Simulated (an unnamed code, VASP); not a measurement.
# TaC: VASP beside the unnamed code

One calculation is typed for both programs; each brings its own data sets. How far apart do they land? The cell is taken from a series of runs on this material, whose earlier steps may have relaxed, scaled, displaced or heated it; both programs get it as it stands.

Program: the unnamed code. Level of theory: plane waves, with VASP 6.6.1 beside it; LDA. Results are calculated unless marked as measured.

## 1. The starting structure

It takes space group Fm-3m (No. 225, cubic). Conventional cell: a = 4.354 Å, b = 4.354 Å, c = 4.354 Å, α = 90.00°, β = 90.00°, γ = 90.00°. C has 6 Ta at 2.18 Å nearest. Nearest to Ta lie 6 C at 2.18 Å. Farther neighbours are not listed.

Coordinates:

```cif
data_structure
_symmetry_space_group_name_H-M 'Fm-3m'
_symmetry_Int_Tables_number 225
_cell_length_a 4.3541
_cell_length_b 4.3541
_cell_length_c 4.3541
_cell_angle_alpha 90.000
_cell_angle_beta 90.000
_cell_angle_gamma 90.000
_cell_volume 82.55
loop_
_atom_site_label
_atom_site_type_symbol
_atom_site_symmetry_multiplicity
_atom_site_Wyckoff_symbol
_atom_site_fract_x
_atom_site_fract_y
_atom_site_fract_z
_atom_site_occupancy
C1 C 4 b 0.50000 0.00000 0.00000 1
Ta1 Ta 4 a 0.00000 0.00000 0.00000 1
```

## 2. VASP: zone-centre phonons, LDA, pair 1

Second derivatives magnify differences that forces hide, and they need a tight electronic threshold.

Lines of VASP's logs that name or quote its potential files are left out.

File INCAR:

```
SYSTEM = TaC
PREC = Accurate
ENCUT = 600
EDIFF = 1E-08
NELM = 120
ISMEAR = 1
SIGMA = 0.2
LREAL = .FALSE.
ALGO = Normal
GGA = CA
NBANDS = 13
LASPH = .TRUE.
LORBIT = 11
LWAVE = .FALSE.
LCHARG = .FALSE.
ISIF = 2
IBRION = 8
GGA_COMPAT = .FALSE.
KPAR = 2
```

File POSCAR:

```
TaC
1.0
    0.0000000000      2.1770579657      2.1770579657
    2.1770579657      0.0000000000      2.1770579657
    2.1770579657      2.1770579657      0.0000000000
C Ta
1 1
Direct
    0.5000000000      0.5000000000      0.5000000000
    0.0000000000      0.0000000000      0.0000000000
```

File KPOINTS:

```
Automatic mesh
0
Gamma
16 16 16
0 0 0
```

The projector-augmented-wave data sets are C and Ta_pv (LDA family, release 64).

The run is started by

```
> mpirun -np 2 vasp_std
```

Numbers of over 12 decimals in the logs are rounded to 6 here.

What it wrote:

```text
[banner, memory and clock lines left out]
running    2 mpi-ranks, on    1 nodes
 distrk:  each k-point on    1 cores,    2 groups
 distr:  one band on    1 cores,    1 groups

 POSCAR found type information on POSCAR C Ta
 POSCAR found :  2 types and       2 ions
 LDA part: xc-table for (Slater(with rela. corr.)+CA(PZ))
 , standard interpolation
 POSCAR, INCAR and KPOINTS ok, starting setup
 FFT: planning ... GRIDC
 FFT: planning ... GRID_SOFT
 FFT: planning ... GRID
 WAVECAR not read
 entering main loop
       N       E                     dE             d eps       ncg     rms          rms(c)
DAV:   1     0.873069639833E+02    0.87307E+02   -0.86681E+03  3770   0.127E+03
DAV:   2    -0.246873631318E+02   -0.11199E+03   -0.10649E+03  4520   0.320E+02
DAV:   3    -0.277121272919E+02   -0.30248E+01   -0.29923E+01  4668   0.468E+01
DAV:   4    -0.277355431248E+02   -0.23416E-01   -0.23404E-01  4170   0.433E+00
DAV:   5    -0.277357003542E+02   -0.15723E-03   -0.15721E-03  4586   0.324E-01    0.278E+01
DAV:   6    -0.243157873058E+02    0.34199E+01   -0.89777E+00  4355   0.273E+01    0.105E+01
DAV:   7    -0.242773839463E+02    0.38403E-01   -0.43546E-01  4470   0.524E+00    0.660E+00
DAV:   8    -0.242461315282E+02    0.31252E-01   -0.92191E-02  4430   0.210E+00    0.109E+00
DAV:   9    -0.242411805744E+02    0.49510E-02   -0.12526E-02  4310   0.703E-01    0.110E-01
DAV:  10    -0.242411665061E+02    0.14068E-04   -0.60408E-04  4565   0.301E-01    0.383E-02
DAV:  11    -0.242411321512E+02    0.34355E-04   -0.66186E-05  4470   0.708E-02    0.727E-03
DAV:  12    -0.242411326011E+02   -0.44992E-06   -0.77265E-06  4540   0.245E-02    0.570E-03
DAV:  13    -0.242411323826E+02    0.21854E-06   -0.23871E-07  4594   0.428E-03    0.367E-03
DAV:  14    -0.242411323323E+02    0.50243E-07   -0.13955E-07  4435   0.259E-03    0.215E-04
DAV:  15    -0.242411323326E+02   -0.24488E-09   -0.34504E-09  2388   0.534E-04
   1 F= -.24241132E+02 E0= -.24241877E+02  d E =0.223429E-02
 Linear response reoptimize wavefunctions to high precision
DAV:   1    -0.242411323327E+02   -0.97543E-10   -0.32619E-10  2775   0.143E-04
 Linear response DOF=           2
 Linear response progress:
  Degree of freedom:   1/  2
       N       E                     dE             d eps       ncg     rms          rms(c)
RMM:   1    -0.126324217021E+00   -0.12632E+00    0.21898E-02 19794   0.224E+00
RMM:   2    -0.120790308791E+00    0.55339E-02   -0.35424E-03 15607   0.418E-01    0.169E-01
RMM:   3    -0.121022814006E+00   -0.23251E-03   -0.10121E-03 13721   0.200E-01    0.781E-02
RMM:   4    -0.121941461187E+00   -0.91865E-03   -0.54177E-04 14356   0.140E-01    0.164E-02
RMM:   5    -0.121971083978E+00   -0.29623E-04   -0.21268E-05 16165   0.354E-02    0.381E-03
RMM:   6    -0.121986617238E+00   -0.15533E-04   -0.18203E-06 16706   0.808E-03    0.130E-03
RMM:   7    -0.121976633198E+00    0.99840E-05   -0.17782E-07 16449   0.227E-03    0.235E-04
RMM:   8    -0.121979073533E+00   -0.24403E-05   -0.50517E-08 16972   0.779E-04    0.110E-04
RMM:   9    -0.121977915109E+00    0.11584E-05   -0.77159E-09 16513   0.293E-04    0.140E-05
RMM:  10    -0.121977829154E+00    0.85955E-07   -0.16866E-08 18491   0.999E-05    0.682E-06
RMM:  11    -0.121977880171E+00   -0.51017E-07   -0.29289E-09 17572   0.399E-05    0.172E-06
RMM:  12    -0.121977900252E+00   -0.20081E-07   -0.46478E-09 17211   0.224E-05    0.770E-07
RMM:  13    -0.121977902739E+00   -0.24868E-08   -0.74566E-10 12171   0.153E-05    0.346E-07
 first order change of Fermi-energy   0.16043E-03
 force on displaced ion       1 direction 1 : -16.008   0.000   0.000
 Linear response progress:
  Degree of freedom:   2/  2
       N       E                     dE             d eps       ncg     rms          rms(c)
RMM:   1    -0.137601593258E+00   -0.13760E+00    0.10788E+01  9412   0.257E+01
RMM:   2    -0.167098347945E+00   -0.29497E-01   -0.28267E-02 14383   0.157E+00    0.122E-01
RMM:   3    -0.166115904511E+00    0.98244E-03   -0.13738E-03 16417   0.261E-01    0.598E-02
RMM:   4    -0.165416434140E+00    0.69947E-03   -0.22611E-04 17576   0.110E-01    0.211E-02
RMM:   5    -0.165212318977E+00    0.20412E-03   -0.22476E-05 17828   0.281E-02    0.401E-03
RMM:   6    -0.165206801855E+00    0.55171E-05   -0.31612E-06 17621   0.942E-03    0.102E-03
RMM:   7    -0.165203286157E+00    0.35157E-05   -0.92618E-07 18596   0.309E-03    0.358E-04
RMM:   8    -0.165204752362E+00   -0.14662E-05    0.96698E-08 18444   0.131E-03    0.105E-04
RMM:   9    -0.165205715565E+00   -0.96320E-06   -0.20775E-07 17803   0.611E-04    0.470E-05
RMM:  10    -0.165206217032E+00   -0.50147E-06   -0.62330E-08 17939   0.339E-04    0.178E-05
RMM:  11    -0.165206386363E+00   -0.16933E-06   -0.13455E-08 19186   0.185E-04    0.413E-06
RMM:  12    -0.165206425946E+00   -0.39582E-07   -0.31411E-08 19488   0.107E-04    0.158E-06
RMM:  13    -0.165206398720E+00    0.27226E-07   -0.32222E-08 17512   0.702E-05    0.428E-06
RMM:  14    -0.165206417770E+00   -0.19050E-07   -0.13221E-08 16023   0.490E-05    0.361E-06
RMM:  15    -0.165206446225E+00   -0.28456E-07   -0.16001E-08 16914   0.386E-05    0.208E-06
RMM:  16    -0.165206451724E+00   -0.54983E-08   -0.12721E-08 14488   0.294E-05    0.203E-06
 first order change of Fermi-energy   0.17445E-03
 force on displaced ion       2 direction 1 : -16.014   0.000   0.000
 Linear response finished
```

Parts of OUTCAR (step 2):

```text
ion  position               nearest neighbor table
   1  0.500  0.500  0.500-   2 2.18   2 2.18   2 2.18   2 2.18   2 2.18   2 2.18
   2  0.000  0.000  0.000-   1 2.18   1 2.18   1 2.18   1 2.18   1 2.18   1 2.18

  LATTYP: Found a face centered cubic cell.
 ALAT       =     4.3541159314

 Subroutine GETGRP returns: Found 48 space group operations
 (whereof 48 operations were pure point group operations)

The static configuration has the point symmetry O_h .

 Found    145 irreducible k-points:

   k-points           NKPTS =    145   k-points in BZ     NKDIM =    145   number of bands    NBANDS=     13

   dimension x,y,z NGX =    28 NGY =   28 NGZ =   28
   dimension x,y,z NGXF=    56 NGYF=   56 NGZF=   56

   ENCUT  =  600.0 eV  44.10 Ry    6.64 a.u.   6.15  6.15  6.15*2*pi/ulx,y,z

   NELECT =      15.0000    total number of electrons

 k-points in reciprocal lattice and weights: Automatic mesh
   0.00000000  0.00000000  0.00000000       0.000
   0.06250000  0.00000000  0.00000000       0.002
   0.12500000  0.00000000  0.00000000       0.002
   0.18750000  0.00000000  0.00000000       0.002
   0.25000000  0.00000000  0.00000000       0.002
   0.31250000  0.00000000  0.00000000       0.002
   0.37500000  0.00000000  0.00000000       0.002
   0.43750000  0.00000000  0.00000000       0.002
   0.50000000  0.00000000  0.00000000       0.001
[...]
-0.31250000  0.50000000  0.18750000       0.003
  -0.25000000  0.50000000  0.25000000       0.001

 average (electrostatic) potential at core
       1 -50.1643       2 -34.6622

  Total        2.3196068      2.3196068      2.3196068     -0.0000000     -0.0000000      0.0000000
  in kB      180.0880896    180.0880896    180.0880896     -0.0000000     -0.0000000      0.0000000
  external PRESSURE =     180.0880896 kB  Pullay stress =       0.0000000 kB

  energy-cutoff  :      600.00
  volume of cell :       20.64
      direct lattice vectors                 reciprocal lattice vectors
     0.000000000  2.177057966  2.177057966    -0.229667748  0.229667748  0.229667748
     2.177057966  0.000000000  2.177057966     0.229667748 -0.229667748  0.229667748
     2.177057966  2.177057966  0.000000000     0.229667748  0.229667748 -0.229667748

 POSITION                                       TOTAL-FORCE (eV/Angst)
 -----------------------------------------------------------------------------------
      2.17706      2.17706      2.17706        -0.000000      0.000000     -0.000000
      0.00000      0.00000      0.00000         0.000000     -0.000000      0.000000
 -----------------------------------------------------------------------------------
    total drift:                                0.000000      0.000000      0.000000

 Eigenvectors and eigenvalues of the dynamical matrix
 ----------------------------------------------------

   1 f  =   18.637816 THz   117.104850 2PiTHz  621.690615 cm-1    77.079778 meV
             X         Y         Z           dx          dy          dz
      2.177058  2.177058  2.177058     0.000000    0.968367    0.000000
      0.000000  0.000000  0.000000     0.000000   -0.249530    0.000000

   2 f  =   18.637816 THz   117.104850 2PiTHz  621.690615 cm-1    77.079778 meV
             X         Y         Z           dx          dy          dz
      2.177058  2.177058  2.177058     0.968367    0.000000    0.000000
      0.000000  0.000000  0.000000    -0.249530    0.000000    0.000000

   3 f  =   18.637816 THz   117.104850 2PiTHz  621.690615 cm-1    77.079778 meV
             X         Y         Z           dx          dy          dz
      2.177058  2.177058  2.177058     0.000000    0.000000    0.968367
      0.000000  0.000000  0.000000     0.000000    0.000000   -0.249530

   4 f/i=    0.000721 THz     0.004529 2PiTHz    0.024042 cm-1     0.002981 meV
             X         Y         Z           dx          dy          dz
      2.177058  2.177058  2.177058    -0.249530    0.000000    0.000000
      0.000000  0.000000  0.000000    -0.968367    0.000000    0.000000

   5 f/i=    0.000721 THz     0.004529 2PiTHz    0.024042 cm-1     0.002981 meV
             X         Y         Z           dx          dy          dz
      2.177058  2.177058  2.177058     0.000000   -0.249530    0.000000
      0.000000  0.000000  0.000000     0.000000   -0.968367    0.000000

   6 f/i=    0.000721 THz     0.004529 2PiTHz    0.024042 cm-1     0.002981 meV
             X         Y         Z           dx          dy          dz
      2.177058  2.177058  2.177058     0.000000    0.000000   -0.249530
      0.000000  0.000000  0.000000     0.000000    0.000000   -0.968367

 ELASTIC MODULI CONTR FROM IONIC RELAXATION (kBar)
 Direction    XX          YY          ZZ          XY          YZ          ZX
 --------------------------------------------------------------------------------
 XX           0.0000      0.0000      0.0000      0.0000      0.0000      0.0000
 YY           0.0000      0.0000      0.0000      0.0000      0.0000      0.0000
 ZZ           0.0000      0.0000      0.0000      0.0000      0.0000      0.0000
 XY           0.0000      0.0000      0.0000      0.0000      0.0000      0.0000
 YZ           0.0000      0.0000      0.0000      0.0000      0.0000      0.0000
 ZX           0.0000      0.0000      0.0000      0.0000      0.0000      0.0000
 --------------------------------------------------------------------------------
```

## 3. The unnamed code: zone-centre phonons, LDA, pair 1

The unnamed code runs on its PAW soft_1 files.

The same cell, functional (in two slightly different forms), mesh and smearing now go to the unnamed code, which takes its cutoff from its data sets.

File input.yaml:

```yaml
crystal:
  lattice:
    - [0.0, 2.1770579657, 2.1770579657]
    - [2.1770579657, 0.0, 2.1770579657]
    - [2.1770579657, 2.1770579657, 0.0]
  atoms:
    - { symbol: C, position: [0.5, 0.5, 0.5] }
    - { symbol: Ta, position: [0.0, 0.0, 0.0] }
kpoints:
  mp_grid: { grid: [16, 16, 16] }
hamiltonian:
  xc: lda
  pseudopotentials: { kind: paw, paw: { folder: soft_1 }, xc_functional: pbe }
scf:
  occupations: { method: methfessel_paxton, width: 0.2 }
output:
  eigenvalues: true
phonons:
  method: dfpt
```

The run is started by

```
> dft run input.yaml --threads 4 --pin off --max-ram 10240MiB --backend cpu --events-out ev --progress --plain --runs-dir out
```

What it wrote:

```text
Engine: dft, x86_64-unknown-linux-gnu
Pseudopotentials: kind: paw
Pseudopotential: C, paw, valence charge 4, recommended cutoff 420 eV (normal), soft_1/C.paw
Pseudopotential: Ta, paw, valence charge 13, recommended cutoff 420 eV (normal), soft_1/Ta.paw
Functional definition: SPW92
  exchange = slater_x
  correlation = pw_c
Crystal: 2 atoms, lattice volume = 20.637 Å³
Basis set: ecut = 420 eV, 411 PW (Γ), exchange–correlation on 48×48×48 points (8 copies of the dense FFT grid, shifted against one another)
Bands: 13, of which v1, the nominal top of the filled ones, is band 9 counted from 1 (8 counted from 0)
Symmetry: 48 space group operations
k-points: 349 of 4096 (irreducible under 8 space group operations, time reversal used)
Non-local potential: C, projectors of the file, l = 0: 2, l = 1: 2, l = 2: 1
Non-local potential: Ta, projectors of the file, l = 0: 3, l = 1: 2, l = 2: 2, l = 3: 1
PAW form: soft (Blöchl's): semilocal exchange-correlation on the pseudo side does not see the compensation charge
PAW frozen core: C, regenerated for the run's functional, and the local potential with it (the file was generated under x = pbe(κ = 0.804, μ = 0.219515), c = pbe(β = 0.066725))
PAW frozen core: Ta, regenerated for the run's functional, and the local potential with it (the file was generated under x = pbe(κ = 0.804, μ = 0.219515), c = pbe(β = 0.066725))
PAW one-centre angular grid: C, 110 points (default); XC on 64 Gauss nodes
PAW one-centre angular grid: Ta, 590 points (default); XC on 64 Gauss nodes
Initial density: superposition of atomic densities (chi_scale 0.1, normalization cell, long waves kept (reshape's long-wave potential 0.00 eV rms))
Initial wavefunctions: pseudopotential atomic-orbital guess
Functional: x = slater, c = lda
SCF iter   1: F=—  HF=-9928.649822 eV  |F-HF|=—  |Δ(HF+E_count)|=         —  Δρ=1.15e-1  dr2=3.64e0  ethr=3.10e-3  ⟨swp⟩=5.0  Hψ=48752  notcnv=0  defer=1
automatic band count: the SCF goes on with 17 bands, as 13 were too few: they end inside the smearing window of the response
preconditioner: auto → none  [metal: Δε(μ)=0.026 eV  Ē_g=16.021 eV  σ=0.200 eV  W_gap=0.11  n_scr=8 (ndim 8)  ℏωp=24.5 eV  f_vac=0.000  D(μ)=0.67/eV (n_scr^D=0)  sad-step TF]
SCF iter   2: F=—  HF=-9928.226843 eV  |F-HF|=—  |Δ(HF+E_count)|=   4.23e-1  S|Δr|=    0.00e0  Δρ=8.45e-2  dr2=1.99e0  ethr=3.10e-3  ⟨swp⟩=1.9  Hψ=9324  notcnv=0  defer=431
SCF iter   3: F=—  HF=-9927.713236 eV  |F-HF|=—  |Δ(HF+E_count)|=   5.14e-1  S|Δr|=    0.00e0  Δρ=1.74e-2  dr2=7.95e-2  ethr=3.10e-3  ⟨swp⟩=2.1  Hψ=8341  notcnv=0  defer=431
SCF iter   4: F=—  HF=-9927.692284 eV  |F-HF|=—  |Δ(HF+E_count)|=   2.10e-2  S|Δr|=    0.00e0  Δρ=8.57e-4  dr2=6.77e-5  ethr=4.68e-4  ⟨swp⟩=1.1  Hψ=8648  notcnv=0  defer=910
SCF iter   5: F=—  HF=-9927.692363 eV  |F-HF|=—  |Δ(HF+E_count)|=   7.88e-5  S|Δr|=    0.00e0  Δρ=1.17e-4  dr2=1.35e-6  ethr=3.98e-7  ⟨swp⟩=2.2  Hψ=6768  notcnv=0  defer=910
SCF iter   6: F=—  HF=-9927.692363 eV  |F-HF|=—  |Δ(HF+E_count)|=   2.05e-7  S|Δr|=    0.00e0  Δρ=1.43e-5  dr2=3.31e-8  ethr=7.95e-9  ⟨swp⟩=2.2  Hψ=7047  notcnv=0  defer=938
SCF iter   7: F=—  HF=-9927.692363 eV  |F-HF|=—  |Δ(HF+E_count)|=   5.39e-9  S|Δr|=    0.00e0  Δρ=1.80e-6  dr2=4.82e-10  ethr=1.95e-10  ⟨swp⟩=2.1  Hψ=6525  notcnv=0  defer=938
SCF iter   8: F=-9927.692363 eV  HF=-9927.692363 eV  |F-HF|=5.46e-12  |Δ(HF+E_count)|=  6.00e-11  S|Δr|=    0.00e0  Δρ=1.90e-7  dr2=5.09e-12  ethr=1.00e-12  ⟨swp⟩=9.4  Hψ=31414  notcnv=0
SCF 1 converged in 8 iterations: F = -9927.692363 eV  dr2 = 5.09e-12
  greatest PAW one-centre occupation: 0.999 electrons in one spin orbital (limit 2), on the Ta atom at site 1 (counted from 0), in its partial waves of l = 0
DFPT response loops at Γ: preconditioner auto → Kerker (q_TF=auto, 2.642 Å⁻¹) (partly filled bands, converged f_vac=0.000); β = 1.00, the filter's whole step (`scf.mixing.beta` (0.50) is not read by the response loops under this deck's `scf.mixing.preconditioner`; to damp them name `kerker` or `kerker_dos`, under which they read `scf.mixing.beta`, and type it under 1.00, their step now; both keys bind the ground state too); Broyden in place of MSR1
SCF converged after 8 iterations
Stability not checked: this state was not tested for a lower state beside it, because cold or Methfessel-Paxton smearing, or corrected tetrahedra, fill the levels in a way that the test cannot read (fill_not_monotonic; see scf.lower_state_search)
Free energy (F): -9927.692363 eV
Harris-Foulkes:  -9927.692363 eV  (|F-HF|=5.46e-12)
Internal energy: -9927.694775 eV  (E = F + TS)
E sigma→0 (E₀):  -9927.692966 eV
Entropy (-TS):   0.002412 eV (1.206 meV/atom)
Fermi energy:    21.028455 eV
--- Per-component energies (eV) ---
  E_band       = -46.267473
  E_kinetic    = 486.289330
  E_local      = -509.626884  (includes V_loc(G=0)·N_el)
  E_nonlocal   = 19.155028
  E_hartree    = 185.180525
  E_xc         = -368.435906
  E_vxc        = -295.948105  (∫ρ·V_xc dr)
  E_paw        = -8150.621644  (= ΣΔE_a)
  E_vpaw       = -116.497977  (= ΣTr[D̂ρ^β])
  E_aug_tail   = 0.000114  (compensation charges beyond the density's cutoff)
  E_ewald      = -1589.957166
  E_core_change = 0.321830  (= ΣΔE_core)
  E_smearing   = 0.002412  (= −TS)
  E_closure    = 0.000000  (closes the sum)
  Σ components = -9927.692363   (vs F -9927.692363, Δ=0.00e0)
--- Band table (eV; the first three rows and the last of 349) ---
  k-point 0: bands = [... 5 lower, 19.5857, 19.5857, 19.5857, 20.5719, 20.5719, 20.5719, 21.7967, 21.7967, ... 4 higher]
  k-point 1: bands = [... 5 lower, 18.9828, 19.3472, 19.3472, 20.1523, 20.1523, 20.9493, 22.6929, 22.6929, ... 4 higher]
  k-point 2: bands = [... 5 lower, 17.9340, 18.4447, 18.4447, 20.3150, 20.3150, 21.4059, 24.1359, 24.1359, ... 4 higher]
  k-point 348: bands = [... 5 lower, 15.5054, 15.9572, 15.9572, 22.8092, 22.8092, 25.6015, 26.5991, 28.3057, ... 4 higher]
--- Phonons (Γ-DFPT): 2 representative perturbations + reference, on 349 of 4096 k-points (Σ response iterations 6) ---
  k mesh reduced under 8 symmetry operations, with k and −k counted as one. Each operation leaves every solved perturbation unchanged. A smaller set is not used because it would not reduce the number of displacements times k-points to solve
  ASR residual: 1.432e-4 → 0.000e0 eV/Å²; symmetrization residual: 7.910e-7 eV/Å²
  ASR residual per site (eV/Å²): 1.43e-4 6.48e-5
  Γ frequencies (cm⁻¹): 0.00 0.00 0.00 619.47 619.47 619.47
  non-analytic LO–TO correction: not included (Born effective charges unavailable; polar crystals: no LO–TO splitting at Γ)
```

It took 6.9 s on 4 threads of AMD EPYC 7B13 (Zen 3), shared host; peak memory 0.6 GiB.

The column dr2 measures how far the density is from self-consistency, as an energy; F and HF (Harris–Foulkes) agree once it is small.

## 4. Differences

Known differences besides the potentials themselves: the two LDA forms differ slightly; the data sets hold 17 valence electrons in the unnamed code (on its PAW soft_1 files) and 15 in VASP; the cutoff is 420 eV in the unnamed code and 600 eV in VASP; VASP's log shows a relativistic correction to its local exchange, the unnamed code's none. Total energies have different zeros and are not compared.

The two programs side by side:

| quantity | unnamed code | VASP | difference |
| --- | --- | --- | --- |
| optical mode 1 to 3 (cm⁻¹) | 619.5 | 621.7 | -0.36 % |

Modes are paired by rising frequency, not by their patterns, so a pair may set unlike modes beside each other; they are those without the splitting of longitudinal modes.

[end of part 1 of 2]

[Lines on the potential files, build, host, timing and source positions are cut from VASP's logs without a mark.]

[Logs are printed without paths, hosts, clocks, repeated set-up lines and the standing remarks that a program may print on its own settings, such as how far it seeks lower states.]

[Hosts, paths, dates, database ids (printed as entryN), source tags and the programs' standing remarks are cut or masked in the printed files.]

[VASP runs that did not converge can be left out without a line of their own.]
